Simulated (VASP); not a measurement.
# Na3In (Fm-3m) in VASP: single point with PBEsol

Aim: the single point of Na3In with PBEsol.

All numbers are computed with VASP 6.6.1; they aren't measurements. Logs are shortened: lines on timing, memory, paths and dates and some standing lists are left out, and cuts for length are marked.

**1. The structure**

Symmetry: Fm-3m, No. 225, cubic system. Conventional cell: a = 7.781 Å, b = 7.781 Å, c = 7.781 Å, α = 90.00°, β = 90.00°, γ = 90.00°. Na (site symmetry -43m) has 4 Na at 3.37 Å and 4 In at 3.37 Å as nearest neighbours. Na (site symmetry m-3m) has 8 Na at 3.37 Å as nearest neighbours. In (site symmetry m-3m) is surrounded by 8 Na at 3.37 Å.

The cell comes from a database or a generator and needn't be the stable form of this composition.

**2. Single point, PBEsol**

Input file INCAR:

```
SYSTEM = Na3In
PREC = Accurate ; ENCUT = 520
EDIFF = 1E-6 ; ISMEAR = -1
SIGMA = 0.1 ; LREAL = .FALSE.
LASPH = .TRUE. ; NELM = 60
ALGO = Normal ; ISIF = 2
LWAVE = .FALSE. ; LCHARG = .TRUE.
GGA = PS ; LELF = .TRUE.
LVHAR = .TRUE. ; NBANDS = 25
```

Input file KPOINTS:

```
Automatic mesh
0
G
  3 3 3
  0 0 0
```

Input file POSCAR:

```
Na3In
1.0
    0.0000000000      3.8904590000      3.8904590000
    3.8904590000      0.0000000000      3.8904590000
    3.8904590000      3.8904590000      0.0000000000
Na In
3 1
Direct
    0.2500000000      0.2500000000      0.2500000000
    0.7500000000      0.7500000000      0.7500000000
    0.5000000000      0.5000000000      0.5000000000
    0.0000000000      0.0000000000      0.0000000000
```

Potentials or basis: VASP PAW PBE potentials, release 64 (Na_pv, In_d).

Started as:

```bash
> cat potpaw_PBE.64/Na_pv/POTCAR potpaw_PBE.64/In_d/POTCAR > POTCAR
> mpirun -np 1 vasp_std > vasp.out
```

OUTCAR:

```text
SYSTEM = Na3In
   PREC = Accurate
   ENCUT = 520
   EDIFF = 1E-6
   ISMEAR = -1
   LREAL = .FALSE.
   LASPH = .TRUE.
   NELM = 60
   ISIF = 2
   GGA = PS

 ion  position               nearest neighbor table
   1  0.250  0.250  0.250-   4 3.37   4 3.37   4 3.37   4 3.37
   2  0.750  0.750  0.750-   4 3.37   4 3.37   4 3.37   4 3.37
   3  0.500  0.500  0.500-
   4  0.000  0.000  0.000-   2 3.37   2 3.37   2 3.37   1 3.37   2 3.37   1 3.37   1 3.37   1 3.37

  LATTYP: Found a face centered cubic cell.
 ALAT       =     7.7809180000

  Lattice vectors:

 A1 = (   0.0000000000,   3.8904590000,   3.8904590000)
 A2 = (   3.8904590000,   0.0000000000,   3.8904590000)
 A3 = (   3.8904590000,   3.8904590000,   0.0000000000)

Analysis of symmetry for initial positions (statically):
=====================================================================
 Subroutine PRICEL returns:
 Original cell was already a primitive cell.

 Routine SETGRP: Setting up the symmetry group for a
 face centered cubic supercell.

 Subroutine GETGRP returns: Found 48 space group operations
 (whereof 48 operations were pure point group operations)
 out of a pool of 48 trial point group operations.

The static configuration has the point symmetry O_h .

Analysis of symmetry for dynamics (positions and initial velocities):
=====================================================================
 Subroutine PRICEL returns:
 Original cell was already a primitive cell.

 Routine SETGRP: Setting up the symmetry group for a
 face centered cubic supercell.

 Subroutine GETGRP returns: Found 48 space group operations
 (whereof 48 operations were pure point group operations)
 out of a pool of 48 trial point group operations.

The dynamic configuration has the point symmetry O_h .

 Subroutine INISYM returns: Found 48 space group operations
 (whereof 48 operations are pure point group operations),
 and found     1 'primitive' translations

----------------------------------------------------------------------------------------

                                     Primitive cell

  volume of cell :     117.7694

  direct lattice vectors                    reciprocal lattice vectors
     0.000000000  3.890459000  3.890459000    -0.128519540  0.128519540  0.128519540
     3.890459000  0.000000000  3.890459000     0.128519540 -0.128519540  0.128519540
     3.890459000  3.890459000  0.000000000     0.128519540  0.128519540 -0.128519540

  length of vectors
     5.501939882  5.501939882  5.501939882     0.222602373  0.222602373  0.222602373

  position of ions in fractional coordinates (direct lattice)
     0.250000000  0.250000000  0.250000000
     0.750000000  0.750000000  0.750000000
     0.500000000  0.500000000  0.500000000
     0.000000000  0.000000000  0.000000000

  ion indices of the primitive-cell ions
   primitive index   ion index
                 1           1
                 2           2
                 3           3
                 4           4

----------------------------------------------------------------------------------------

 KPOINTS: Automatic mesh

Automatic generation of k-mesh.
 Grid dimensions read from file:
 generate k-points for:    3    3    3

 Generating k-lattice:

  Cartesian coordinates                     Fractional coordinates (reciprocal lattice)
    -0.042839847  0.042839847  0.042839847     0.333333333  0.000000000  0.000000000
     0.042839847 -0.042839847  0.042839847     0.000000000  0.333333333  0.000000000
     0.042839847  0.042839847 -0.042839847     0.000000000  0.000000000  0.333333333

  Length of vectors
     0.074200791  0.074200791  0.074200791

  Shift w.r.t. Gamma in fractional coordinates (k-lattice)
     0.000000000  0.000000000  0.000000000

 Subroutine IBZKPT returns following result:
 ===========================================

 Found      4 irreducible k-points:

 Following reciprocal coordinates:
            Coordinates               Weight
  0.000000  0.000000  0.000000      1.000000
  0.333333  0.000000  0.000000      8.000000
  0.333333  0.333333  0.000000      6.000000
 -0.333333  0.333333  0.000000     12.000000
   k-points           NKPTS =      4   k-points in BZ     NKDIM =      4   number of bands    NBANDS=     25
   number of dos      NEDOS =    301   number of ions     NIONS =      4
   total plane-waves  NPLWV =  74088
   dimension x,y,z NGX =    42 NGY =   42 NGZ =   42
   dimension x,y,z NGXF=    84 NGYF=   84 NGZF=   84
   ions per type =               3   1
   NGX,Y,Z   is equivalent  to a cutoff of  12.69, 12.69, 12.69 a.u.
   NGXF,Y,Z  is equivalent  to a cutoff of  25.38, 25.38, 25.38 a.u.
 SYSTEM =  Na3In
   PREC   = accura    normal or accurate (medium, high low for compatibility)
   ISTART =      0    job   : 0-new  1-cont  2-samecut
   ICHARG =      2    charge: 1-file 2-atom 10-const
   ISPIN  =      1    spin polarized calculation?
   LNONCOLLINEAR =      F non collinear calculations
   LSORBIT =      F    spin-orbit coupling
   LASPH  =      T    aspherical Exc in radial PAW
   ENCUT  =  520.0 eV  38.22 Ry    6.18 a.u.  10.23 10.23 10.23*2*pi/ulx,y,z
   NELM   =     60;   NELMIN=  2; NELMDL= -5     # of ELM steps
   EDIFF  = 0.1E-05   stopping-criterion for ELM
   LREAL  =      F    real-space projection
   EDIFFG = 0.1E-04   stopping-criterion for IOM
   NSW    =      0    number of steps for IOM
   IBRION =     -1    ionic relax: 0-MD 1-quasi-New 2-CG
   NFREE  =      0    steps in history (QN), initial steepest desc. (CG)
   ISIF   =      2    stress and relaxation
   ISYM   =      2    0-nonsym 1-usesym 2-fastsym
   POTIM  = 0.5000    time-step for ionic-motion
   TEBEG  =    0.0;   TEEND  =   0.0 temperature during run
   PSTRESS=    0.0 pullay stress
   NELECT =      34.0000    total number of electrons
   NUPDOWN=      -1.0000    fix difference up-down
   EMIN   =  10.00;   EMAX   =-10.00  energy-range for DOS
   EFERMI =   0.00;   METHOD = LEGACY
   ISMEAR =    -1;   SIGMA  =   0.10  broadening in eV -4-tet -1-fermi 0-gaus
   EFERMI_NEDOS =   21; number of points for ismear=-14 and -15
   IALGO  =     38    algorithm
   IMIX   =      4    mixing-type and parameters
     AMIX     =   0.40;   BMIX     =  1.00
     AMIX_MAG =   1.60;   BMIX_MAG =  1.00
  volume/ion in A,a.u.               =      29.44       198.69
  Fermi-wavevector in a.u.,A,eV,Ry     =   1.081991  2.044666 15.928401  1.170704
  Thomas-Fermi vector in A             =   2.218021
   LORBIT       =      0    0 simple, 1 ext, 2 COOP (PROOUT), +10 PAW based schemes
   GGA     = PS    functional components
   LHFCALC =     F    Hartree Fock is set to
   AEXX    =    0.0000 exact exchange contribution
   IVDW    =     0    specifies the selected vdW correction
   LEPSILON=     F    determine dielectric tensor
   LRPA    =     F    only Hartree local field effects (RPA)
 non-spin polarized calculation
  energy-cutoff  :      520.00
  volume of cell :      117.77
 maximum number of plane-waves:      3198
 NGX is ok and might be reduce to    42
   NGX = 21   NGY = 21   NGZ = 21

 number of electron      34.0000037 magnetization

 Free energy of the ion-electron system (eV)
  ---------------------------------------------------
  ext. energy  EPLUGINS =         0.00000000
  ---------------------------------------------------
  free energy    TOTEN  =        -7.36649544 eV

  energy without entropy =       -7.26899505  energy(sigma->0) =       -7.31774525

 E-fermi :   2.2409     XC(G=0):  -7.8174

 val. band max:        2.0518156128   @ k =   0.3333   0.3333   0.0000
 cond. band min:       2.2561522784   @ k =  -0.3333   0.3333   0.0000
 fundamental gap:      0.2043366655
 Fermi energy:         2.2409291096

 k-point     1 :       0.0000    0.0000    0.0000
  band No.  band energies     occupation
      1     -22.7250      2.00000
      2     -22.7250      2.00000
      3     -22.7250      2.00000
      4     -22.2555      2.00000
      5     -22.2555      2.00000
      6     -22.2555      2.00000
[... 17 lines left out ...]
     24       7.2559      0.00000
     25       7.2562      0.00000

 k-point     2 :       0.3333    0.0000    0.0000
  band No.  band energies     occupation
      1     -22.7254      2.00000
      2     -22.7254      2.00000
      3     -22.7253      2.00000
      4     -22.2525      2.00000
      5     -22.2525      2.00000
      6     -22.2523      2.00000
[... 17 lines left out ...]
     24       7.2170      0.00000
     25       7.6394      0.00000

 k-point     3 :       0.3333    0.3333    0.0000
  band No.  band energies     occupation
      1     -22.7258      2.00000
      2     -22.7258      2.00000
      3     -22.7247      2.00000
      4     -22.2553      2.00000
      5     -22.2553      2.00000
      6     -22.2550      2.00000
[... 17 lines left out ...]
     24       8.2968      0.00000
     25       9.2037      0.00000

 k-point     4 :      -0.3333    0.3333    0.0000
  band No.  band energies     occupation
      1     -22.7257      2.00000
      2     -22.7257      2.00000
      3     -22.7252      2.00000
      4     -22.2573      2.00000
      5     -22.2535      2.00000
      6     -22.2524      2.00000
[... 17 lines left out ...]
     24       7.5246      0.00000
     25       9.1557      0.00000

------------------------ aborting loop because EDIFF is reached ----------------------------------------

  FORCE on cell =-STRESS in cart. coord.  units (eV):
  Direction    XX          YY          ZZ          XY          YZ          ZX
  --------------------------------------------------------------------------------------
  -------------------------------------------------------------------------------------
  Total       -0.4104549     -0.4104549     -0.4104549     -0.0000000     -0.0000000      0.0000000
  in kB       -5.5839750     -5.5839750     -5.5839750     -0.0000000     -0.0000000      0.0000000
  external PRESSURE =      -5.5839750 kB  Pullay stress =       0.0000000 kB

 VOLUME and BASIS-vectors are now :
 -----------------------------------------------------------------------------
  energy-cutoff  :      520.00
  volume of cell :      117.77
      direct lattice vectors                 reciprocal lattice vectors
     0.000000000  3.890459000  3.890459000    -0.128519540  0.128519540  0.128519540
     3.890459000  0.000000000  3.890459000     0.128519540 -0.128519540  0.128519540
     3.890459000  3.890459000  0.000000000     0.128519540  0.128519540 -0.128519540

 POSITION                                       TOTAL-FORCE (eV/Angst)
 -----------------------------------------------------------------------------------
      1.94523      1.94523      1.94523         0.000000     -0.000000      0.000000
      5.83569      5.83569      5.83569        -0.000000      0.000000     -0.000000
      3.89046      3.89046      3.89046        -0.000000      0.000000     -0.000000
      0.00000      0.00000      0.00000        -0.000000      0.000000     -0.000000
 -----------------------------------------------------------------------------------
    total drift:                               -0.000000     -0.000000      0.000000

  FREE ENERGIE OF THE ION-ELECTRON SYSTEM (eV)
  ---------------------------------------------------
  free  energy   TOTEN  =        -7.3664954421 eV

  energy  without entropy=       -7.2689950495  energy(sigma->0) =       -7.31774525
```

Run time: 15 s. Hardware: 1 thread of Intel Xeon Platinum 8259CL at 2.50GHz (Skylake/Cascade Lake), shared host; peak memory 0.24 GiB.

Results:

* Free energy: -7.3665 eV
* Pressure: -0.6 GPa
* Band gap on the k mesh: none (metal or under the smearing width)

Levels at points of the mesh, in eV from the Fermi level:
```csv
k point,band 12,band 13,band 14,band 15,band 16,band 17,band 18,band 19,band 20,band 21
"(0.00, 0.00, 0.00)",-14.43,-14.42,-14.42,-6.05,0.97,0.97,0.97,1.07,3.19,3.19
```

Caveat: the k mesh is coarse (spacing up to 0.47 Å⁻¹), so the values aren't converged; the PAW data sets were made with another functional, which shifts forces and pressure a little.
